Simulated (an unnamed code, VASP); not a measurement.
**Cross-check of HfS2 between VASP and the unnamed code**

Aim: how closely do two programs agree when they are given the same cell, functional and k mesh? The cell is taken from a series of runs on this material, whose earlier steps may have relaxed, scaled, displaced or heated it; both programs get it as it stands. Other levels of theory on this material are compared in a session of their own.

Calculated with the unnamed code; plane waves, with VASP 6.6.1 beside it; PBEsol.

## Step 1: The starting structure

Symmetry: P-3m1, No. 164, trigonal system. Conventional cell: a = 3.593 Å, b = 3.593 Å, c = 5.952 Å, α = 90.00°, β = 90.00°, γ = 120.00°. Nearest to Hf lie 6 S at 2.53 Å. Nearest to S lie 3 Hf at 2.53 Å. Farther neighbours and most contacts between anions are not listed.

## Step 2: VASP: relaxation of cell and atoms, PBEsol

The relaxed volume is the usual yardstick between codes: in a stiff, nearly cubic crystal its relative difference is about their pressure difference at one cell divided by the bulk modulus.

Lines of VASP's logs that name or quote its potential files are left out.

The input, INCAR:

```
SYSTEM = HfS2
PREC = Accurate
ENCUT = 500
EDIFF = 1E-07
NELM = 120
ISMEAR = 0
SIGMA = 0.01
LREAL = .FALSE.
ALGO = Normal
GGA = PS
NBANDS = 17
LASPH = .TRUE.
LORBIT = 11
LWAVE = .FALSE.
LCHARG = .FALSE.
ISIF = 3
IBRION = 2
NSW = 80
EDIFFG = -0.005
GGA_COMPAT = .FALSE.
NELMIN = 4
EFERMI = MIDGAP
KPAR = 2
```

The input, POSCAR:

```
HfS2
1.0
    3.5930750000      0.0000000000      0.0000000000
   -1.7965380000      3.1116950000      0.0000000000
    0.0000000000      0.0000000000      5.9523060000
Hf S
1 2
Direct
    0.0000000000      0.0000000000      0.0000000000
    0.6666669058      0.3333334405      0.7569385714
    0.3333333725      0.6666665595      0.2430614286
```

The input, KPOINTS:

```
Automatic mesh
0
Gamma
9 9 4
0 0 0
```

The projector-augmented-wave data sets are Hf_pv and S (PBE family, release 64).

Started as:

```bash
$ mpirun -np 2 vasp_std
```

Numbers of over 12 decimals in the logs are rounded to 6 here.

The program printed:

```text
[banner, memory and clock lines left out]
running    2 mpi-ranks, on    1 nodes
 distrk:  each k-point on    1 cores,    2 groups
 distr:  one band on    1 cores,    1 groups

 POSCAR found type information on POSCAR HfS
 POSCAR found :  2 types and       3 ions
|                                                                             |
|               ----> ADVICE to this user running VASP <----                  |
|                                                                             |
|     You enforced a specific xc type in the INCAR file but a different       |
|     [... a line on the potential file left out ...]
|     I HOPE YOU KNOW WHAT YOU ARE DOING!                                     |
|                                                                             |

 LDA part: xc-table for (Slater+PW92), standard interpolation
 POSCAR, INCAR and KPOINTS ok, starting setup
 FFT: planning ... GRIDC
 FFT: planning ... GRID_SOFT
 FFT: planning ... GRID
 WAVECAR not read
 entering main loop
       N       E                     dE             d eps       ncg     rms          rms(c)
DAV:   1     0.916521350079E+02    0.91652E+02   -0.10818E+04  1462   0.111E+03
DAV:   2    -0.203256779194E+02   -0.11198E+03   -0.10919E+03  1924   0.243E+02
DAV:   3    -0.256295569895E+02   -0.53039E+01   -0.52876E+01  2027   0.463E+01
DAV:   4    -0.256919896236E+02   -0.62433E-01   -0.62394E-01  1986   0.577E+00
DAV:   5    -0.256932871947E+02   -0.12976E-02   -0.12973E-02  2083   0.779E-01    0.522E+01
DAV:   6    -0.241853575504E+02    0.15079E+01   -0.41135E+00  1718   0.987E+00    0.379E+01
DAV:   7    -0.241296392069E+02    0.55718E-01   -0.16521E+00  1923   0.742E+00    0.322E+00
DAV:   8    -0.240679027358E+02    0.61736E-01   -0.27016E-01  1752   0.303E+00    0.194E+00
DAV:   9    -0.240649621625E+02    0.29406E-02   -0.30632E-02  1918   0.103E+00    0.702E-01
DAV:  10    -0.240650627633E+02   -0.10060E-03   -0.27890E-03  1815   0.288E-01    0.315E-01
DAV:  11    -0.240651123635E+02   -0.49600E-04   -0.21356E-04  1995   0.928E-02    0.272E-01
DAV:  12    -0.240650910637E+02    0.21300E-04   -0.73941E-05  1763   0.471E-02    0.248E-02
DAV:  13    -0.240650931246E+02   -0.20608E-05   -0.62968E-06  1976   0.155E-02    0.657E-03
DAV:  14    -0.240650932678E+02   -0.14318E-06   -0.32327E-07  1945   0.347E-03    0.424E-03
DAV:  15    -0.240650932945E+02   -0.26751E-07   -0.98668E-08  1429   0.187E-03
   1 F= -.24065093E+02 E0= -.24065093E+02  d E =-.240651E+02
[...]
2 F= -.24064950E+02 E0= -.24064950E+02  d E =0.143536E-03
[...]
3 F= -.24065308E+02 E0= -.24065308E+02  d E =-.214547E-03
[...]
4 F= -.24065308E+02 E0= -.24065308E+02  d E =-.214454E-03
[...]
5 F= -.24065334E+02 E0= -.24065334E+02  d E =-.258305E-04
[...]
6 F= -.24065377E+02 E0= -.24065377E+02  d E =-.689263E-04
 curvature:  -0.85 expect dE=-0.406E-05 dE for cont linesearch -0.133E-08
 trial: gam= 0.12479 g(F)=  0.103E-05 g(S)=  0.374E-05 ort = 0.254E-06 (trialstep = 0.104E+01)
 search vector abs. value=  0.548E-05
 bond charge predicted
       N       E                     dE             d eps       ncg     rms          rms(c)
DAV:   1    -0.240653536291E+02    0.23115E-04   -0.47253E-04  1473   0.130E-01    0.303E-02
DAV:   2    -0.240653472229E+02    0.64062E-05   -0.26767E-05  1498   0.352E-02    0.127E-02
DAV:   3    -0.240653453832E+02    0.18396E-05   -0.24432E-06  1776   0.980E-03    0.572E-03
DAV:   4    -0.240653448833E+02    0.49995E-06   -0.13334E-06  1873   0.696E-03    0.378E-03
DAV:   5    -0.240653450118E+02   -0.12856E-06   -0.52314E-08   938   0.170E-03    0.254E-03
DAV:   6    -0.240653451426E+02   -0.13081E-06   -0.20264E-08   759   0.102E-03    0.471E-04
DAV:   7    -0.240653451519E+02   -0.92696E-08   -0.37630E-09   749   0.460E-04
   7 F= -.24065345E+02 E0= -.24065345E+02  d E =0.315232E-04
 ZBRENT: can't locate minimum, use default step
 trial-energy change:    0.000032  1 .order   -0.000005   -0.000005   -0.000004
 step:   4.1588(harm=  6.7181)  dis= 0.00104  next Energy=   -24.065393 (dE=-0.161E-04)
 reached required accuracy - stopping structural energy minimisation
```

Parts of OUTCAR (step 2):

```text
ion  position               nearest neighbor table
   1  0.000  0.000  0.000-   2 2.53   3 2.53   3 2.53   2 2.53   3 2.53   2 2.53
   2  0.667  0.333  0.757-   1 2.53   1 2.53   1 2.53
   3  0.333  0.667  0.243-   1 2.53   1 2.53   1 2.53

  LATTYP: Found a hexagonal cell.
 ALAT       =     3.5930750000
 C/A-ratio  =     1.6566049971

 Subroutine GETGRP returns: Found 12 space group operations
 (whereof 12 operations were pure point group operations)

The static configuration has the point symmetry D_3d.

 Found     43 irreducible k-points:

   k-points           NKPTS =     43   k-points in BZ     NKDIM =     43   number of bands    NBANDS=     17

   dimension x,y,z NGX =    28 NGY =   28 NGZ =   48
   dimension x,y,z NGXF=    56 NGYF=   56 NGZF=   96

   ENCUT  =  500.0 eV  36.75 Ry    6.06 a.u.   6.55  6.55 10.85*2*pi/ulx,y,z

   NELECT =      22.0000    total number of electrons

 k-points in reciprocal lattice and weights: Automatic mesh
   0.00000000  0.00000000  0.00000000       0.003
   0.11111111 -0.00000000  0.00000000       0.019
   0.22222222  0.00000000  0.00000000       0.019
   0.33333333 -0.00000000  0.00000000       0.019
   0.44444444  0.00000000  0.00000000       0.019
   0.11111111  0.11111111  0.00000000       0.019
   0.22222222  0.11111111  0.00000000       0.037
   0.33333333  0.11111111  0.00000000       0.037
   0.44444444  0.11111111  0.00000000       0.019
[...]
0.33333333  0.22222222  0.50000000       0.037
   0.33333333  0.33333333  0.50000000       0.006

 average (electrostatic) potential at core
       1 -38.7674       2 -87.2491       3 -87.2491

 E-fermi :   3.7369

 k-point     1 :       0.0000    0.0000    0.0000
  band No.  band energies     occupation
    ...
      7       0.4909      2.00000
      8       0.4909      2.00000
      9       3.1936      2.00000
     10       3.2491      2.00000
     11       3.2491      2.00000
     12       5.2156      0.00000
     13       5.2156      0.00000
     14       5.7660      0.00000
     15       8.7578      0.00000
     16       8.7578      0.00000
    ...

 k-point     2 :       0.1111   -0.0000    0.0000
  band No.  band energies     occupation
    ...
      7       0.2932      2.00000
      8       0.5687      2.00000
      9       2.3404      2.00000
     10       2.8885      2.00000
     11       3.2378      2.00000
     12       5.2077      0.00000
     13       5.6472      0.00000
     14       6.0040      0.00000
     15       8.3086      0.00000
     16       8.7375      0.00000
    ...

 k-point     3 :       0.2222    0.0000    0.0000
  band No.  band energies     occupation
    ...
      7      -0.0090      2.00000
      8       0.7307      2.00000
      9       0.8439      2.00000
     10       2.3489      2.00000
     11       2.9359      2.00000
     12       4.8873      0.00000
     13       6.3483      0.00000
     14       6.5375      0.00000
     15       8.6059      0.00000
     16       8.9087      0.00000
    ...

  Total        0.0057871      0.0057871     -0.0106504     -0.0000000      0.0000000     -0.0000000
  in kB        0.1398365      0.1398365     -0.2573525     -0.0000000      0.0000000     -0.0000000
  external PRESSURE =       0.0074402 kB  Pullay stress =       0.0000000 kB

  energy-cutoff  :      500.00
  volume of cell :       66.31
      direct lattice vectors                 reciprocal lattice vectors
     3.587100055  0.000000001  0.000000000     0.278776723  0.160951821  0.000000000
    -1.793550526  3.106520541 -0.000000000    -0.000000000  0.321903553  0.000000000
     0.000000000 -0.000000000  5.950174515    -0.000000000  0.000000000  0.168062298

 POSITION                                       TOTAL-FORCE (eV/Angst)
 -----------------------------------------------------------------------------------
      0.00000      0.00000     -0.00000         0.000000      0.000000      0.000000
      1.79355      1.03551      4.50293        -0.000000      0.000000     -0.004714
      0.00000      2.07101      1.44724        -0.000000     -0.000000      0.004714
 -----------------------------------------------------------------------------------
    total drift:                               -0.000521     -0.000000     -0.000000

  FREE ENERGIE OF THE ION-ELECTRON SYSTEM (eV)
  ---------------------------------------------------
  free  energy   TOTEN  =       -24.0653451519 eV

  energy  without entropy=      -24.0653451519  energy(sigma->0) =      -24.06534515

 reached required accuracy - stopping structural energy minimisation

 total charge
# of ion       s       p       d       tot
------------------------------------------
    1        0.316   6.555   1.488   8.359
    2        1.337   2.411   0.000   3.748
    3        1.337   2.411   0.000   3.748
--------------------------------------------------
tot          2.990  11.377   1.488  15.855

[... 3 further parts left out ...]
```

CONTCAR:

```
HfS2
   1.00000000000000
     3.5871000547598735    0.0000000009591244    0.0000000000000000
    -1.7935505257178579    3.1065205413060490   -0.0000000000000000
     0.0000000000000000   -0.0000000000000000    5.9501745151734973
  Hf              S
     1     2
Direct
     0.0000000000000000    0.0000000000000000    0.0000000000000000
     0.6666669057999997    0.3333334404999988    0.7567729938483015
     0.3333333725000003    0.6666665595000012    0.2432270061516984
```

## Step 3: unnamed code: relaxation of cell and atoms, PBEsol

Unnamed-code runs on norm-conserving files, of PseudoDojo where its log says so.

The same cell, functional and mesh now go to the unnamed code, which takes its cutoff from its data sets.

The input, input.yaml:

```yaml
crystal:
  lattice:
    - [3.5930753321, 0.0, 0.0]
    - [-1.796537666, 3.1116945153, 0.0]
    - [0.0, 0.0, 5.9523061779]
  atoms:
    - { symbol: Hf, position: [0.0, 0.0, 0.0] }
    - { symbol: S, position: [0.6666666667, 0.3333333333, 0.7569385559] }
    - { symbol: S, position: [0.3333333333, 0.6666666667, 0.2430614441] }
kpoints:
  mp_grid: { grid: [9, 9, 4] }
hamiltonian:
  xc: pbesol
  pseudopotentials: { kind: nc, accuracy: standard }
scf:
  occupations: { method: fixed }
output:
  forces: true
  stress: true
  eigenvalues: true
relax:
  adjacent_minimum: "off"
  f_tol: 0.001
  max_steps: 60
  cell: { stress_tol: 0.01 }
```

Started as:

```bash
$ dft run input.yaml --threads 8 --pin off --max-ram 14336MiB --backend cpu --events-out ev --progress --plain --runs-dir out
```

The program printed:

```text
Engine: dft, aarch64-unknown-linux-gnu
Pseudopotentials: kind: nc
Pseudopotential: Hf, nc, valence charge 12, recommended cutoff 789.130201 eV (normal), Hf.nc.paw (PseudoDojo's, or run here from an input of PseudoDojo's; its table is named by hamiltonian.pseudopotentials.accuracy)
Pseudopotential: S, nc, valence charge 6, recommended cutoff 707.496042 eV (normal), S.nc.paw (PseudoDojo's, or run here from an input of PseudoDojo's; its table is named by hamiltonian.pseudopotentials.accuracy)
Functional definition: PBEsol
  exchange = pbesol_x
  correlation = pbesol_c
Crystal: 3 atoms, lattice volume = 66.550 Å³
Basis set: ecut = 789.130201 eV, 3369 PW (Γ), exchange–correlation on 72×72×120 points (8 copies of the dense FFT grid, shifted against one another)
Bands: 16, of which v1, the nominal top of the filled ones, is band 12 counted from 1 (11 counted from 0)
Symmetry: 12 space group operations
Space group: P-3m1 (ITA 164), of the structure as read, at distance tolerance 4.1e-5 Å
k-points: 43 of 324
Non-local potential: Hf, projectors of the file, l = 0: 2, l = 1: 2, l = 2: 2, l = 3: 2
Non-local potential: S, projectors of the file, l = 0: 2, l = 1: 2, l = 2: 2
Initial density: superposition of atomic densities (chi_scale 0.1, normalization cell, long waves kept (reshape's long-wave potential 0.07 eV rms))
Initial wavefunctions: pseudopotential atomic-orbital guess
Functional: x = pbesol(κ = 0.804, μ = 0.123457), c = pbesol(β = 0.046)
SCF iter   1: F=—  HF=-2139.614539 eV  |F-HF|=—  |Δ(HF+E_count)|=         —  Δρ=4.72e-2  dr2=4.51e0  ethr=3.10e-3  ⟨swp⟩=5.7  Hψ=3781  notcnv=0  defer=72
preconditioner: auto → Resta (q_TF=auto, 2.302 Å⁻¹)  ε∞=6.0  [insulator: Δε(μ)=0.731 eV  Ē_g=8.143 eV  n_scr=22 (ndim 8)  ℏωp=18.2 eV  f_vac=0.003  ε∞_Penn≈6.0]
SCF iter   2: F=—  HF=-2138.722250 eV  |F-HF|=—  |Δ(HF+E_count)|=   8.92e-1  Δρ=2.08e-2  dr2=5.92e-1  ethr=3.10e-3  ⟨swp⟩=3.3  Hψ=1507  notcnv=0  defer=71
SCF iter   3: F=—  HF=-2138.584050 eV  |F-HF|=—  |Δ(HF+E_count)|=   1.38e-1  Δρ=7.22e-3  dr2=5.00e-2  ethr=2.47e-3  ⟨swp⟩=2.2  Hψ=1070  notcnv=0  defer=77
SCF iter   4: F=—  HF=-2138.577160 eV  |F-HF|=—  |Δ(HF+E_count)|=   6.89e-3  Δρ=2.02e-3  dr2=4.65e-3  ethr=2.08e-4  ⟨swp⟩=3.0  Hψ=1158  notcnv=0  defer=82
SCF iter   5: F=—  HF=-2138.578316 eV  |F-HF|=—  |Δ(HF+E_count)|=   1.16e-3  Δρ=5.70e-4  dr2=2.66e-4  ethr=1.94e-5  ⟨swp⟩=2.2  Hψ=1122  notcnv=0  defer=83
SCF iter   6: F=—  HF=-2138.578670 eV  |F-HF|=—  |Δ(HF+E_count)|=   3.54e-4  Δρ=8.45e-5  dr2=5.12e-6  ethr=1.11e-6  ⟨swp⟩=2.4  Hψ=1154  notcnv=0  defer=83
SCF iter   7: F=—  HF=-2138.578642 eV  |F-HF|=—  |Δ(HF+E_count)|=   2.74e-5  Δρ=2.14e-5  dr2=3.57e-7  ethr=2.13e-8  ⟨swp⟩=3.2  Hψ=1433  notcnv=0  defer=81
SCF iter   8: F=-2138.578643 eV  HF=-2138.578643 eV  |F-HF|=2.69e-8  |Δ(HF+E_count)|=   4.48e-7  Δρ=5.16e-6  dr2=2.03e-8  ethr=4.17e-10  ⟨swp⟩=12.9  Hψ=5226  notcnv=0
SCF 1 converged in 8 iterations: F = -2138.578643 eV  dr2 = 2.03e-8
relax step   1: F+E_penalty+E_count = -2138.57864295 eV  Δ(F+E_penalty+E_count) = +0.000e0 eV  max|allowed force component| = 3.327e-4 eV/Å  Δτ_max = 0.0000 Å  P = -0.006 GPa  Ω = 66.550 Å³  (8 SCF iters, dr2 threshold 1.00e-7 eV, accepted)
[...]
relax step   2: F+E_penalty+E_count = -2138.57864626 eV  Δ(F+E_penalty+E_count) = -3.302e-6 eV  max|allowed force component| = 8.965e-4 eV/Å  Δτ_max = 0.0007 Å  P = -0.003 GPa  Ω = 66.519 Å³  energy of the carried Pulay correction = +1.681e-6 eV  (5 SCF iters, dr2 threshold 3.80e-10 eV, accepted)
[...]
relax step   3: F+E_penalty+E_count = -2138.57864867 eV  Δ(F+E_penalty+E_count) = -2.411e-6 eV  max|allowed force component| = 2.086e-4 eV/Å  Δτ_max = 0.0005 Å  P = +0.002 GPa  Ω = 66.491 Å³  energy of the carried Pulay correction = +3.132e-6 eV  (5 SCF iters, dr2 threshold 5.00e-10 eV, accepted)
[...]
relax step   4: F+E_penalty+E_count = -2138.57864627 eV  Δ(F+E_penalty+E_count) = +2.397e-6 eV  max|allowed force component| = 2.116e-4 eV/Å  Δτ_max = 0.0000 Å  P = +0.002 GPa  Ω = 66.491 Å³  stress off target by 1.83e-3 GPa  SCF on the basis re-selected at this cell (its energy is not comparable with the rows above)  (8 SCF iters)
basis re-selected at this cell: Δ(F+E_penalty+E_count) = +2.397e-6 eV, ΔP = -0.000 GPa vs the last step (what re-selecting the basis moved, of the pressure what is left beyond the Pulay correction that the steps carried, after the strain that the cell walked since its last selection, with what the two solves' SCF thresholds leave and, on support functions, any second-order correction that the steps lacked; it is no m [...]
SCF converged after 8 iterations
Free energy (F): -2138.578646 eV
Harris-Foulkes:  -2138.578646 eV  (|F-HF|=0.00e0)
Internal energy: -2138.578646 eV  (E = F + TS)
E sigma→0 (E₀):  -2138.578646 eV
Fermi energy:    7.242138 eV
--- Per-component energies (eV) ---
  E_band       = -210.889586
  E_kinetic    = 602.057884
  E_local      = -1507.411972  (includes V_loc(G=0)·N_el)
  E_nonlocal   = 155.425200
  E_hartree    = 476.315203
  E_xc         = -557.028247
  E_vxc        = -413.591109  (∫ρ·V_xc dr)
  E_ewald      = -1307.936713
  E_smearing   = -0.000000  (= −TS)
  E_closure    = 0.000000  (closes the sum)
  Σ components = -2138.578646   (vs F -2138.578646, Δ=0.00e0)
--- Forces (eV/Å), atoms counted from 1 ---
  atom   1  Hf    -0.00000000     0.00000000     0.00000000
  atom   2  S     -0.00000000    -0.00000000    -0.00021162
  atom   3  S      0.00000000     0.00000000     0.00021162
  max |Σ_I F_I| component: 1.85e-17 eV/Å
--- Stress (GPa, compression-positive) ---
        0.001833       0.000000       0.000000
        0.000000       0.001833      -0.000000
        0.000000      -0.000000       0.001351
  P = ⅓ Tr σ = 0.0017 GPa (0.017 kbar)
--- Band table (eV; the first three rows and the last of 43) ---
  k-point 0: bands = [... 8 lower, 4.4773, 7.2022, 7.2385, 7.2385, 9.2155, 9.2155, 9.7812, 12.7151]
  k-point 1: bands = [... 8 lower, 4.4944, 6.3250, 7.1778, 7.1778, 9.1960, 9.1960, 10.0170, 12.9170]
  k-point 2: bands = [... 8 lower, 4.5120, 5.3750, 7.1184, 7.1184, 9.1763, 9.1763, 10.1228, 13.1280]
  k-point 42: bands = [... 8 lower, 3.4700, 5.0313, 5.3826, 5.3826, 10.0585, 10.5843, 10.5843, 13.5653]
--- Relaxed structure (3 steps of the walk, 3 accepted, 1 SCFs on fresh bases) ---
  F+E_penalty+E_count = -2138.57864627 eV   max|allowed force component| = 2.116e-4 eV/Å   (the final SCF, on the basis selected at the relaxed cell)
  cell:  # Å, volume = 66.4913 Å³
    - [3.592991, -2.88668154755967e-11, -1.7161567929952758e-19]
    - [-1.796496, 3.111622, 0]
    - [-2.8429937413207463e-19, -1.641403201825247e-19, 5.947324]
  atoms:
    - { symbol: Hf, position: [0, 0, 0] }
    - { symbol: S, position: [0.666667, 0.333333, 0.756735] }
    - { symbol: S, position: [0.333333, 0.666667, 0.243265] }
```

It took 3.4 s on 8 threads of Arm Neoverse V2, shared host; peak memory 0.53 GiB.

## Step 4: Comparison

Known differences besides the potentials themselves: fixed occupations in the unnamed code, narrow Gaussian smearing in VASP; the data sets hold 24 valence electrons in the unnamed code (on norm-conserving files, of PseudoDojo where its log says so) and 22 in VASP; the cutoff is 789.13 eV in the unnamed code and 500 eV in VASP; the unnamed code adds a Pulay correction to the stress that steers its cell, VASP none. Total energies have different zeros and are not compared.

Both answers:

```
                                         quantity  unnamed  VASP  difference
                                      volume (Å³)   66.49  66.31     +0.28 %
edge a after relaxation, in the typed setting (Å)   3.593  3.587     +0.16 %
edge c after relaxation, in the typed setting (Å)   5.947  5.950     -0.05 %
```

## Step 5: What came out

| Property | Result |
| --- | --- |
| difference in volume (relaxation of cell and atoms, PBEsol) | 0.28 % |

The difference in volume is 0.28 % (relaxation of cell and atoms, PBEsol), within the 1.2 % picked in this series as the mark of a large difference, as far as the stopping tolerances let one tell. The data sets hold unlike numbers of valence electrons (24 in the unnamed code and 22 in VASP), so part of the differences may come from the potentials. 6 further pairs of this series are not shown here. Such differences can come from data sets, numerical settings and the points named under the comparisons, not from the functional's error against experiment.

[Lines on the potential files, build, host, timing and source positions are cut from VASP's logs without a mark.]

[Logs are printed without paths, hosts, clocks, repeated set-up lines and the standing remarks that a program may print on its own settings, such as how far it seeks lower states.]

[Hosts, paths, dates, database ids (printed as entryN), source tags and the programs' standing remarks are cut or masked in the printed files.]

[VASP runs that did not converge can be left out without a line of their own.]
